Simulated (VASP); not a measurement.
# A few sheets of CuF2 in VASP

Aim: model a few sheets of CuF2 by a slab and find how far its highest filled level lies below the vacuum.

Program: VASP 6.6.1. Level of theory: PBEsol, no spin polarisation; plane waves and PAW (Cu, F). Results are calculated unless marked as measured.

Most raw output is cut from this account.

## 1. The structure

The cell holds 6 atoms: 2 Cu and 4 F. Cell: a = 3.747 Å, b = 3.747 Å, c = 18.607 Å, α = 90.0°, β = 90.0°, γ = 90.0°. It derives from CuF2. A few sheets cut from a layered arrangement of the crystal. Vacuum lies along c.

## 2. Relaxing the slab

All atoms relax at the fixed cell.

The input, INCAR:

```
SYSTEM = CuF2
PREC = Normal
ENCUT = 400
EDIFF = 1E-05
NELM = 120
ISMEAR = 0
SIGMA = 0.05
LREAL = .FALSE.
ALGO = Fast
GGA = PS
NBANDS = 31
LORBIT = 11
LWAVE = .FALSE.
LCHARG = .FALSE.
KPAR = 2
IBRION = 2
NSW = 40
ISIF = 2
EDIFFG = -0.03
POTIM = 0.4
MAXMIX = 40
IDIPOL = 3
LDIPOL = .TRUE.
DIPOL = 0.5 0.5 0.5
```

The input, POSCAR:

```
CuF2
1.0
    3.7470110000      0.0000000000      0.0000000000
    0.0000000000      3.7470110000      0.0000000000
    0.0000000000      0.0000000000     18.6073050000
Cu F
2 4
Direct
    0.0000000000      0.0000000000      0.5969324950
    0.0000000000      0.0000000000      0.4030675050
    0.0000000000      0.5000000000      0.5969324950
    0.5000000000      0.0000000000      0.5969324950
    0.0000000000      0.5000000000      0.4030675050
    0.5000000000      0.0000000000      0.4030675050
```

The input, KPOINTS:

```
Automatic mesh
0
Gamma
6 6 1
0 0 0
```

Potentials, in the order of the species: Cu and F (PBE family, release 64).

The run is started by

```bash
mpirun -np 2 vasp_std
```

Elapsed: 51 s, on 2 MPI ranks of Intel Xeon Platinum 8488C (Sapphire Rapids), shared host; peak memory 0.39 GiB.

This run has no spin polarisation, so a moment on Cu, if there is one, isn't seen. LASPH is off, so gradient terms of the non-spherical density inside the spheres are left out; for open d or f shells this can shift gaps and moments. The PAW data sets were made with PBE, which is usual practice but a small mismatch for other functionals. The run keeps the 16 symmetry operations of its start, so it cannot find a distortion of lower symmetry.

Relaxation path:

```tsv
step	energy less that of the first step (eV)	largest force (eV/Å)
1	0.0000	0.0567
2	-0.0003	0.0439
3	-0.0009	0.0229
```

The relaxed structure:

```xyz
6
Lattice="3.7470 0.0000 0.0000 0.0000 3.7470 0.0000 0.0000 0.0000 18.6073" Properties=species:S:1:pos:R:3
Cu    0.0000    0.0000   11.0986
Cu    0.0000    0.0000    7.5087
F     0.0000    1.8735   11.1106
F     1.8735    0.0000   11.1106
F     0.0000    1.8735    7.4967
F     1.8735    0.0000    7.4967
```

Numbers from this step:

- electronic cycles: 32
- electrons: 50
- free energy (TOTEN): -24.46 eV
- energy at zero smearing: -24.46 eV
- Fermi energy: -4.501 eV
- labelled metallic, from the levels on this mesh: yes
- dipole moment: 0, 0, 0 e·Å

The run ended after 3 ionic steps, 0.001 eV below its first step, once the forces on the free atoms met EDIFFG = -0.03.

Only the dipole across the slab is computed (IDIPOL = 3); zeros along the plane are no results.

## 3. Potential and states of the slab

A static run writes the electrostatic potential without exchange and correlation (LVHAR), which is flat in the vacuum and gives the level to count from. The dipole correction cancels the field that unlike faces would set up across the vacuum.

The input, INCAR:

```
SYSTEM = CuF2
PREC = Normal
ENCUT = 400
EDIFF = 1E-06
NELM = 120
ISMEAR = 0
SIGMA = 0.05
LREAL = .FALSE.
ALGO = Fast
GGA = PS
NBANDS = 41
LORBIT = 11
LWAVE = .FALSE.
LCHARG = .TRUE.
IDIPOL = 3
LDIPOL = .TRUE.
DIPOL = 0.5 0.5 0.5
LVHAR = .TRUE.
LVACPOTAV = .TRUE.
LELF = .TRUE.
NEDOS = 1500
```

The input, POSCAR:

```
CuF2
1.0
    3.7470110000      0.0000000000      0.0000000000
    0.0000000000      3.7470110000      0.0000000000
    0.0000000000      0.0000000000     18.6073050000
Cu F
2 4
Direct
    0.0000000000      0.0000000000      0.5964624524
    0.0000000000      0.0000000000      0.4035375476
    0.0000000000      0.5000000000      0.5971081398
    0.5000000000      0.0000000000      0.5971081398
    0.0000000000      0.5000000000      0.4028918602
    0.5000000000      0.0000000000      0.4028918602
```

KPOINTS is that of step 2.

The input, KPOINTS_OPT:

```
Line mode
14
Line-mode
Reciprocal
  0.50000000   0.50000000   0.00000000 M
  0.00000000   0.00000000   0.00000000 GAMMA

  0.00000000   0.00000000   0.00000000 GAMMA
  0.00000000   0.50000000   0.00000000 X

  0.00000000   0.50000000   0.00000000 X
  0.50000000   0.50000000   0.00000000 M
```

The run is started by

```bash
mpirun -np 2 vasp_std
```

Wall time 2.2 min (2 MPI ranks); peak memory 0.37 GiB.

Numbers from this step:

- electronic cycles: 24
- DOS at the Fermi level: 6.774 states/eV/cell
- vacuum levels: 1.892, 1.892 eV
- work functions of the upper and lower face: 6.393, 6.393 eV

The electronic bands at the labelled points (eV, zero at the Fermi level; # counts the bands kept):

```tsv
point	#19	#20	#21	#22	#23	#24	#25	#26
M	-0.56	-0.56	1.58	1.58	6.49	8.30	8.61	9.83
0.46 of the way	-0.91	-0.89	0.31	0.31	5.51	6.45	6.71	8.04
Γ	-1.59	-1.58	-1.56	-1.34	3.54	4.66	5.85	6.71
0.54 of the way	-0.98	-0.95	-0.73	-0.61	4.73	5.69	6.34	7.36
X	-0.59	-0.57	-0.39	-0.23	6.01	7.03	7.13	8.12
0.46 of the way	-0.59	-0.56	0.60	0.63	6.26	7.41	7.45	8.61
M	-0.56	-0.56	1.58	1.58	6.49	8.30	8.61	9.83
```

Of the projections kept (Cu, F), the largest for each band there; the rest of the weight can lie on other orbitals:

```tsv
point	#19	#20	#21	#22	#23	#24	#25	#26
M	Cu 0.74	Cu 0.74	Cu 0.62	Cu 0.62	Cu 0.89	Cu 0.76	Cu 0.57	Cu 0.64
Γ	Cu 0.98	Cu 0.98	Cu 1.00	Cu 0.99	Cu 0.76	Cu 0.74	F 0.66	F 0.59
X	Cu 0.75	Cu 0.74	Cu 0.85	Cu 0.85	Cu 0.59	Cu 0.59	Cu 0.64	F 0.76
M	Cu 0.74	Cu 0.74	Cu 0.62	Cu 0.62	Cu 0.89	Cu 0.76	Cu 0.57	Cu 0.64
```

The density of states has structure finer than the step of the table below, so its rows give means over 0.5 eV, whole bins alone (the curve runs from -12.0 to 7.98 eV). Peaks (eV: height): total -5.36: 16.5, -3.84: 19.5, -2.35: 17.3, -1.33: 28.8, -0.97: 16.1, -0.75: 28.7, -0.56: 19.1; Cu d -3.65: 4.02, -1.61: 13.7, -1.33: 24.3, -0.97: 11.0, -0.75: 20.4, -0.56: 13.7, 0.05: 4.85; F p -5.36: 10.1, -3.84: 10.9, -3.65: 8.68, -3.48: 7.39, -2.88: 8.27, -2.35: 13.1, -0.75: 6.83.

Density of states against energy, zero at the Fermi level; means over each step; values in states/eV/cell:

```tsv
energy (eV)	total	Cu d	F p
-7.5	0	0	0
-7.0	1.11	0.118	0.632
-6.5	4.21	0.792	2.37
-6.0	2.68	0.956	1.39
-5.5	5.39	0.775	3.37
-5.0	3.29	0.229	2.18
-4.5	1.75	0.380	0.944
-4.0	6.41	1.38	3.48
-3.5	9.37	2.12	5.27
-3.0	6.26	0.791	4.14
-2.5	5.43	0.297	4.09
-2.0	1.95	0.240	1.42
-1.5	14.0	11.9	1.16
-1.0	13.4	10.1	2.45
-0.5	7.71	5.52	1.67
0.0	2.41	1.63	0.526
0.5	0.407	0.270	0.0899
1.0	1.69	1.05	0.547
1.5	0.322	0.196	0.117
2.0	9.3e-5	5.7e-5	3.6e-5
2.5	0	0	0
3.0	0	0	0
3.5	0.112	0.00759	0.00131
4.0	0.436	0.0316	0.0239
4.5	0.568	0.0361	0.0381
5.0	0.760	0.0401	0.0657
5.5	1.47	0.0969	0.164
6.0	2.34	0.0998	0.271
6.5	2.97	0.0577	0.248
7.0	2.79	0.0477	0.183
7.5	1.77	0.0270	0.0864
```

Zero at the Fermi level. The planar average of the electrostatic potential by height:

```tsv
height (Å)	planar average of the electrostatic potential (eV)
0.0	6.40
0.5	6.40
1.0	6.40
1.5	6.40
2.0	6.40
2.5	6.40
3.0	6.40
3.5	6.40
4.0	6.40
4.5	6.40
5.0	6.39
5.5	6.36
6.0	6.21
6.5	5.38
7.0	-1.34
7.5	-10.5
8.0	-1.43
8.5	5.33
9.0	6.22
9.5	6.27
10.0	5.68
10.5	1.07
11.0	-9.99
11.5	-4.31
12.0	4.78
12.5	6.12
13.0	6.35
13.5	6.39
14.0	6.40
14.5	6.40
15.0	6.40
15.5	6.40
16.0	6.40
16.5	6.40
17.0	6.40
17.5	6.40
18.0	6.40
18.5	6.40
```

ELF in the ca plane at fractional y = 0.000, with atoms of Cu and F within 0.2 Å of it. It is the smooth field of the valence electrons, not physical close to the nuclei.

Ten even steps from '0' (0.00) to '9' (0.80), each cell a mean:
```
00000000000001121001200120002111000000000000
00000000000002011221100011211011000000000000
00000000000000026886200147874100000000000000
00000000000000369889500389798410000000000000
00000000000000259999400279897300000000000000
00000000000001013553100024542010000000000000
00000000000003011001100111011110000000000000
00000000000002121001210120002111000000000000
```
Columns run along c (18.6 Å), rows up along a (3.7 Å). Atoms in or near the plane, at fractional coordinates: Cu at (0.60, 0.00), Cu at (0.40, 0.00), F at (0.60, 0.50), F at (0.40, 0.50).

Valence density in the ca plane at fractional y = 0.000, with atoms of Cu and F within 0.2 Å of it. It is the smooth field of the valence electrons, not physical close to the nuclei.

Ten steps, logarithmic in the rise over the least value, from '0' (0 e/Å³) to '9' (14 e/Å³), each cell a mean:
```
00000000000000015885100137973000000000000000
00000000000000012442100013431000000000000000
00000000000000013553100024642000000000000000
00000000000000026985100037973000000000000000
00000000000000015885100036863000000000000000
00000000000000012442100013431000000000000000
00000000000000013663100025652000000000000000
00000000000000026996200148983100000000000000
```
Columns run along c (18.6 Å), rows up along a (3.7 Å). Atoms in or near the plane, at fractional coordinates: Cu at (0.60, 0.00), Cu at (0.40, 0.00), F at (0.60, 0.50), F at (0.40, 0.50).

Electrostatic potential energy in the ca plane at fractional y = 0.000, with atoms of Cu and F within 0.2 Å of it. With pseudopotentials it is smooth inside the atoms' cores, unlike the true potential.

Ten even steps from '0' (-47 eV) to '9' (2 eV), each cell a mean:
```
99999999999999984004899961016999999999999999
99999999999999997557999986468999999999999999
99999999999999998558999997579999999999999999
99999999999999996006999992029999999999999999
99999999999999997117999994049999999999999999
99999999999999998778999998789999999999999999
99999999999999986226899974248999999999999999
99999999999999983003899951016999999999999999
```
Columns run along c (18.6 Å; values clipped at the 3rd and 97th percentile), rows up along a (3.7 Å). Atoms in or near the plane, at fractional coordinates: Cu at (0.60, 0.00), Cu at (0.40, 0.00), F at (0.60, 0.50), F at (0.40, 0.50).

The vacuum level lies 6.39 eV above the Fermi level at the upper face; both faces agree, as the slab has next to no dipole.

The program found no field-free point at its default tolerance, but its printed level agrees with the flat part of the planar average.

On this mesh the fine structure of the density of states is sampling noise, and high empty states may be cut by the number of bands.

## 4. Putting the energies together

This step: slab, PBEsol; plane waves and PAW (VASP 6.6.1).

No new run; the numbers come from the runs before.

## 5. Slab, other settings

This step: PBEsol, no spin polarisation; plane waves and PAW (Cu, F) (VASP 6.6.1).

The run is repeated with some settings moved, to see what they change.

The input, INCAR:

```
SYSTEM = CuF2
PREC = Medium
ENCUT = 400
EDIFF = 1E-06
NELM = 120
ISMEAR = 0
SIGMA = 0.05
LREAL = .FALSE.
ALGO = Fast
GGA = PS
NBANDS = 31
LORBIT = 11
LWAVE = .FALSE.
LCHARG = .FALSE.
KPAR = 2
IDIPOL = 3
LDIPOL = .TRUE.
DIPOL = 0.5 0.5 0.5
LVHAR = .TRUE.
LVACPOTAV = .TRUE.
KSPACING = 0.3
```

POSCAR is that of step 3.

KPOINTS is that of step 3.

The run is started by

```bash
mpirun -np 2 vasp_std
```

Wall time 44 s (2 MPI ranks); peak memory 0.34 GiB.

Settings moved on purpose: PREC = Medium. The run ended without an error; the comparison shows what it cost.

Against the run that it repeats, NBANDS also differs.

The two runs compared:

```tsv
quantity	this run	the run it repeats	difference
energy at zero smearing (eV)	-24.462	-24.458	-0.00369
free energy (TOTEN) (eV)	-24.467	-24.463	-0.00369
Fermi energy (eV)	-4.5016	-4.5011	-5.0e-4
```

The total energy moves by -0.6 meV an atom.

## 6. Results

```json
{"work function of the slab": "6.39 eV"}
```

What this shows: The work function is 6.39 eV at both faces. The atoms hardly moved within the symmetry of the start. The slab ran without spin, so its metallic state may be an artefact. The cell in the plane was kept as given and was not relaxed here.

[Lines on the potential files, build, host, timing and source positions are cut from VASP's logs without a mark.]

[Logs are printed without paths, hosts, clocks, repeated set-up lines and the standing remarks that a program may print on its own settings, such as how far it seeks lower states.]

[Hosts, paths, dates, database ids (printed as entryN), source tags and the programs' standing remarks are cut or masked in the printed files.]

[In band tables of VASP the shares of atoms and orbitals are scaled to a sum of 1 inside the atoms' spheres.]

[Runs that stopped without an error message from VASP are left out.]
